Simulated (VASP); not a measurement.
# SmNiC2 (Amm2) in VASP: further runs

Runs on SmNiC2. Level: PBE. Tasks: single point.

Program: VASP 6.6.1. These are calculated values, not measurements. Logs are shortened: lines on timing, memory, paths and dates and some standing lists are left out, and cuts for length are marked.

### Step 1. Starting point

The structure is orthorhombic, space group Amm2 (No. 38). The conventional cell has a = 3.755 Å, b = 4.500 Å, c = 6.050 Å, α = 90.00°, β = 90.00°, γ = 90.00°. Sm (site symmetry mm2) is surrounded by 8 C at 2.70 to 2.73 Å and 6 Ni at 3.01 Å. Ni (site symmetry mm2) has 4 C at 1.95 to 1.99 Å as nearest neighbours. Around C (site symmetry m) lie 1 C at 1.36 Å.

The cell is a database's computed one.

### Step 2. Single point, PBE, collinear spin, ferromagnetic start

The input, INCAR:

```
PREC = Accurate ; ENCUT = 520
EDIFF = 1E-6 ; ISMEAR = 0
SIGMA = 0.019000000000000003 ; LREAL = F
LASPH = T ; NELM = 120
ALGO = Normal ; ISIF = 2
LWAVE = F ; LCHARG = F
ISPIN = 2 ; MAGMOM = 5 1 0 0
LORBIT = 11 ; LMAXMIX = 6
GGA = PE ; NBANDS = 29
```

The input, KPOINTS:

```
regular mesh
0
Gamma
  7 7 7
```

The input, POSCAR:

```
SmNiC2
1.0
    3.7546733400      0.0000000000      0.0000000000
    0.0000000000      2.2501404000      3.0249769100
    0.0000000000     -2.2501404000      3.0249769100
Sm Ni C
1 1 2
Direct
    0.0000000000      0.0004010700      0.0004010700
    0.5000000000      0.6113575600      0.6113575600
    0.5000000000      0.1501371400      0.4531042400
    0.5000000000      0.4531042400      0.1501371400
```

Potentials or basis: VASP PAW PBE potentials, release 64 (Sm, Ni, C).

On the command line:

```
$ cat potpaw_PBE.64/Sm/POTCAR potpaw_PBE.64/Ni/POTCAR potpaw_PBE.64/C/POTCAR > POTCAR
$ mpirun -np 1 vasp_std > vasp.out
```

OUTCAR:

```text
PREC = Accurate
   ENCUT = 520
   EDIFF = 1E-6
   ISMEAR = 0
   LREAL = F
   LASPH = T
   NELM = 120
   ISIF = 2
   ISPIN = 2
   LORBIT = 11
   GGA = PE

 ion  position               nearest neighbor table
   1  0.000  0.000  0.000-   3 2.70   4 2.70   3 2.70   4 2.70   3 2.73   4 2.73   3 2.73   4 2.73
                             2 3.01   2 3.01   2 3.01   2 3.01   2 3.01   2 3.01
   2  0.500  0.611  0.611-   3 1.95   4 1.95   3 1.99   4 1.99   1 3.01   1 3.01   1 3.01   1 3.01
                             1 3.01   1 3.01
   3  0.500  0.150  0.453-   4 1.36   2 1.95   2 1.99   1 2.70   1 2.70   1 2.73   1 2.73
   4  0.500  0.453  0.150-   3 1.36   2 1.95   2 1.99   1 2.70   1 2.70   1 2.73   1 2.73

  LATTYP: Found a base centered orthorhombic cell.
 ALAT       =     4.5002808000
 B/A-ratio  =     1.3443502948
 C/A-ratio  =     0.8343197918

  Lattice vectors:

 A1 = (   0.0000000000,   2.2501404000,  -3.0249769100)
 A2 = (   0.0000000000,   2.2501404000,   3.0249769100)
 A3 = (   3.7546733400,   0.0000000000,   0.0000000000)

Analysis of symmetry for initial positions (statically):
=====================================================================
 Subroutine PRICEL returns:
 Original cell was already a primitive cell.

 Routine SETGRP: Setting up the symmetry group for a
 base centered orthorhombic supercell.

 Subroutine GETGRP returns: Found  4 space group operations
 (whereof  4 operations were pure point group operations)
 out of a pool of  8 trial point group operations.

The static configuration has the point symmetry C_2v.

Analysis of symmetry for dynamics (positions and initial velocities):
=====================================================================
 Subroutine PRICEL returns:
 Original cell was already a primitive cell.

 Routine SETGRP: Setting up the symmetry group for a
 base centered orthorhombic supercell.

 Subroutine GETGRP returns: Found  4 space group operations
 (whereof  4 operations were pure point group operations)
 out of a pool of  8 trial point group operations.

The dynamic configuration has the point symmetry C_2v.

Analysis of structural, dynamic, and magnetic symmetry:
=====================================================================
 Subroutine PRICEL returns:
 Original cell was already a primitive cell.

 Routine SETGRP: Setting up the symmetry group for a
 base centered orthorhombic supercell.

 Subroutine GETGRP returns: Found  4 space group operations
 (whereof  4 operations were pure point group operations)
 out of a pool of  8 trial point group operations.

The overall configuration has the point symmetry C_2v.

 Subroutine INISYM returns: Found  4 space group operations
 (whereof  4 operations are pure point group operations),
 and found     1 'primitive' translations

----------------------------------------------------------------------------------------

                                     Primitive cell

  volume of cell :      51.1133

  direct lattice vectors                    reciprocal lattice vectors
     3.754673340  0.000000000  0.000000000     0.266334754  0.000000000  0.000000000
     0.000000000  2.250140400  3.024976910     0.000000000  0.222208356  0.165290518
     0.000000000 -2.250140400  3.024976910     0.000000000 -0.222208356  0.165290518

  length of vectors
     3.754673340  3.770095108  3.770095108     0.266334754  0.276943151  0.276943151

  position of ions in fractional coordinates (direct lattice)
     0.000000000  0.000401070  0.000401070
     0.500000000  0.611357560  0.611357560
     0.500000000  0.150137140  0.453104240
     0.500000000  0.453104240  0.150137140

  ion indices of the primitive-cell ions
   primitive index   ion index
                 1           1
                 2           2
                 3           3
                 4           4

----------------------------------------------------------------------------------------

[... 25 lines left out ...]
            Coordinates               Weight
  0.000000  0.000000  0.000000      1.000000
  0.142857  0.000000  0.000000      2.000000
  0.285714  0.000000  0.000000      2.000000
  0.428571  0.000000  0.000000      2.000000
  0.000000  0.142857 -0.000000      4.000000
  0.142857  0.142857 -0.000000      8.000000
[... 16 lines left out ...]
  0.285714  0.285714  0.142857      8.000000
  0.428571  0.285714  0.142857      8.000000
 [... further k-points ...]
   k-points           NKPTS =     64   k-points in BZ     NKDIM =     64   number of bands    NBANDS=     29
   number of dos      NEDOS =    301   number of ions     NIONS =      4
   total plane-waves  NPLWV =  21952
   dimension x,y,z NGX =    28 NGY =   28 NGZ =   28
   dimension x,y,z NGXF=    56 NGYF=   56 NGZF=   56
   ions per type =               1   1   2
   NGX,Y,Z   is equivalent  to a cutoff of  12.40, 12.35, 12.35 a.u.
   NGXF,Y,Z  is equivalent  to a cutoff of  24.80, 24.69, 24.69 a.u.
 SYSTEM =  unknown system
   PREC   = accura    normal or accurate (medium, high low for compatibility)
   ISTART =      0    job   : 0-new  1-cont  2-samecut
   ICHARG =      2    charge: 1-file 2-atom 10-const
   ISPIN  =      2    spin polarized calculation?
   LNONCOLLINEAR =      F non collinear calculations
   LSORBIT =      F    spin-orbit coupling
   LASPH  =      T    aspherical Exc in radial PAW
   ENCUT  =  520.0 eV  38.22 Ry    6.18 a.u.   6.98  7.01  7.01*2*pi/ulx,y,z
   NELM   =    120;   NELMIN=  2; NELMDL= -5     # of ELM steps
   EDIFF  = 0.1E-05   stopping-criterion for ELM
   LREAL  =      F    real-space projection
   EDIFFG = 0.1E-04   stopping-criterion for IOM
   NSW    =      0    number of steps for IOM
   IBRION =     -1    ionic relax: 0-MD 1-quasi-New 2-CG
   NFREE  =      0    steps in history (QN), initial steepest desc. (CG)
   ISIF   =      2    stress and relaxation
   ISYM   =      2    0-nonsym 1-usesym 2-fastsym
   POTIM  = 0.5000    time-step for ionic-motion
   TEBEG  =    0.0;   TEEND  =   0.0 temperature during run
   PSTRESS=    0.0 pullay stress
   NELECT =      34.0000    total number of electrons
   NUPDOWN=      -1.0000    fix difference up-down
   EMIN   =  10.00;   EMAX   =-10.00  energy-range for DOS
   EFERMI =   0.00;   METHOD = LEGACY
   ISMEAR =     0;   SIGMA  =   0.02  broadening in eV -4-tet -1-fermi 0-gaus
   EFERMI_NEDOS =   21; number of points for ismear=-14 and -15
   IALGO  =     38    algorithm
   IMIX   =      4    mixing-type and parameters
     AMIX     =   0.40;   BMIX     =  1.00
     AMIX_MAG =   1.60;   BMIX_MAG =  1.00
  volume/ion in A,a.u.               =      12.78        86.23
  Fermi-wavevector in a.u.,A,eV,Ry     =   1.429080  2.700570 27.786763  2.042269
  Thomas-Fermi vector in A             =   2.549072
   LORBIT       =     11    0 simple, 1 ext, 2 COOP (PROOUT), +10 PAW based schemes
   GGA     = PE    functional components
   LHFCALC =     F    Hartree Fock is set to
   AEXX    =    0.0000 exact exchange contribution
   IVDW    =     0    specifies the selected vdW correction
   LEPSILON=     F    determine dielectric tensor
   LRPA    =     F    only Hartree local field effects (RPA)
 spin polarized calculation
 Gauss-broadening in eV      SIGMA  =   0.02
  energy-cutoff  :      520.00
  volume of cell :       51.11
 maximum number of plane-waves:      1393
 NGX is ok and might be reduce to    28
   NGX = 13   NGY = 15   NGZ = 15

 number of electron      34.0000001 magnetization       5.7518339

 Free energy of the ion-electron system (eV)
  ---------------------------------------------------
  ext. energy  EPLUGINS =         0.00000000
  ---------------------------------------------------
  free energy    TOTEN  =       -34.09073292 eV

  energy without entropy =      -34.08980775  energy(sigma->0) =      -34.09027033

 E-fermi :   6.2085     XC(G=0): -11.7427

 val. band max:        6.1974307024   @ k =   0.4286   0.4286   0.1429
 cond. band min:       6.2099014938   @ k =   0.4286  -0.4286   0.1429
 fundamental gap:      0.0124707914
 Fermi energy:         6.2084709140

 spin component 1

 k-point     1 :       0.0000    0.0000    0.0000
  band No.  band energies     occupation
      1     -33.5153      1.00000
      2     -13.0306      1.00000
      3     -13.0156      1.00000
      4     -12.9771      1.00000
      5      -9.2639      1.00000
      6      -1.7450      1.00000
[... 757 lines left out ...]
     28      13.8192      0.00000
     29      14.0978      0.00000

 [... further k-points ...]

 spin component 2

 k-point     1 :       0.0000    0.0000    0.0000
  band No.  band energies     occupation
      1     -31.0171      1.00000
      2     -11.2211      1.00000
      3     -11.2028      1.00000
      4     -11.1873      1.00000
      5      -9.1806      1.00000
      6      -1.6715      1.00000
[... 757 lines left out ...]
     28      14.5392      0.00000
     29      14.9044      0.00000

 [... further k-points ...]

------------------------ aborting loop because EDIFF is reached ----------------------------------------

  FORCE on cell =-STRESS in cart. coord.  units (eV):
  Direction    XX          YY          ZZ          XY          YZ          ZX
  --------------------------------------------------------------------------------------
  -------------------------------------------------------------------------------------
  Total        1.0706699      1.5767579      1.1930795      0.0000000      0.0000000      0.0000000
  in kB       33.5608025     49.4244416     37.3978058      0.0000000      0.0000000      0.0000000
  external PRESSURE =      40.1276833 kB  Pullay stress =       0.0000000 kB

 VOLUME and BASIS-vectors are now :
 -----------------------------------------------------------------------------
  energy-cutoff  :      520.00
  volume of cell :       51.11
      direct lattice vectors                 reciprocal lattice vectors
     3.754673340  0.000000000  0.000000000     0.266334754  0.000000000  0.000000000
     0.000000000  2.250140400  3.024976910     0.000000000  0.222208356  0.165290518
     0.000000000 -2.250140400  3.024976910     0.000000000 -0.222208356  0.165290518

 POSITION                                       TOTAL-FORCE (eV/Angst)
 -----------------------------------------------------------------------------------
      0.00000      0.00000      0.00243         0.000000      0.000000     -0.141249
      1.87734      0.00000      3.69869         0.000000      0.000000     -0.067190
      1.87734     -0.68172      1.82479         0.000000      0.449303      0.104220
      1.87734      0.68172      1.82479         0.000000     -0.449303      0.104220
 -----------------------------------------------------------------------------------
    total drift:                                0.000000     -0.000001     -0.000860

  FREE ENERGIE OF THE ION-ELECTRON SYSTEM (eV)
  ---------------------------------------------------
  free  energy   TOTEN  =       -34.0907329177 eV

  energy  without entropy=      -34.0898077456  energy(sigma->0) =      -34.09027033

 total charge

# of ion       s       p       d       f       tot
--------------------------------------------------
    1        2.032   5.690   0.489   5.432  13.643
    2        0.527   0.672   8.417   0.000   9.616
    3        0.881   1.583   0.000   0.000   2.464
    4        0.881   1.583   0.000   0.000   2.464
--------------------------------------------------
tot          4.321   9.528   8.906   5.432  28.188

 magnetization (x)

# of ion       s       p       d       f       tot
--------------------------------------------------
    1       -0.016  -0.086   0.102   5.351   5.350
    2       -0.002   0.015  -0.016   0.000  -0.003
    3       -0.005  -0.004   0.000   0.000  -0.009
    4       -0.005  -0.004   0.000   0.000  -0.009
--------------------------------------------------
tot         -0.028  -0.080   0.086   5.351   5.330
```

Run time: 7.2 min. Hardware: 1 thread of Intel Xeon Platinum 8259CL at 2.50GHz (Skylake/Cascade Lake), shared host; peak memory 0.31 GiB.

Results:

- Free energy: -34.0907 eV
- Pressure: 4.0 GPa
- Largest force: 0.461 eV/Å
- Band gap on the k mesh: none (metal or under the smearing width)
- Net moment: 5.75 μB per cell
- Site moments: Sm +5.35; Ni -0.00; C -0.01 μB
- Valence electrons inside the program's atomic spheres: Sm 13.64; Ni 9.62; C 2.46

Forces on the atoms (eV/Å):
```
Sm   0.000  0.000 -0.141
Ni   0.000  0.000 -0.067
C    0.000  0.449  0.104
C    0.000 -0.449  0.104
```

Levels at points of the mesh, in eV from the Fermi level:
Spin up:
| k point | band 18 | band 19 | band 20 | band 21 | band 22 | band 23 |
| --- | --- | --- | --- | --- | --- | --- |
| (0.00, 0.00, 0.00) | -0.09 | -0.04 | 0.05 | 0.19 | 0.76 | 1.23 |
Spin down:
| k point | band 12 | band 13 | band 14 | band 15 | band 16 | band 17 |
| --- | --- | --- | --- | --- | --- | --- |
| (0.00, 0.00, 0.00) | -2.17 | -1.46 | -0.87 | 0.80 | 1.36 | 1.78 |

Caveat: the magnetic or orbital state may not be the lowest; spin-orbit coupling is left out, which moves the levels of the heavy elements; without U or exact exchange the f levels are misplaced, which can shift volumes. The state reached can hang on the start; a lower one may exist.

(Continued in part 2 of 2.)
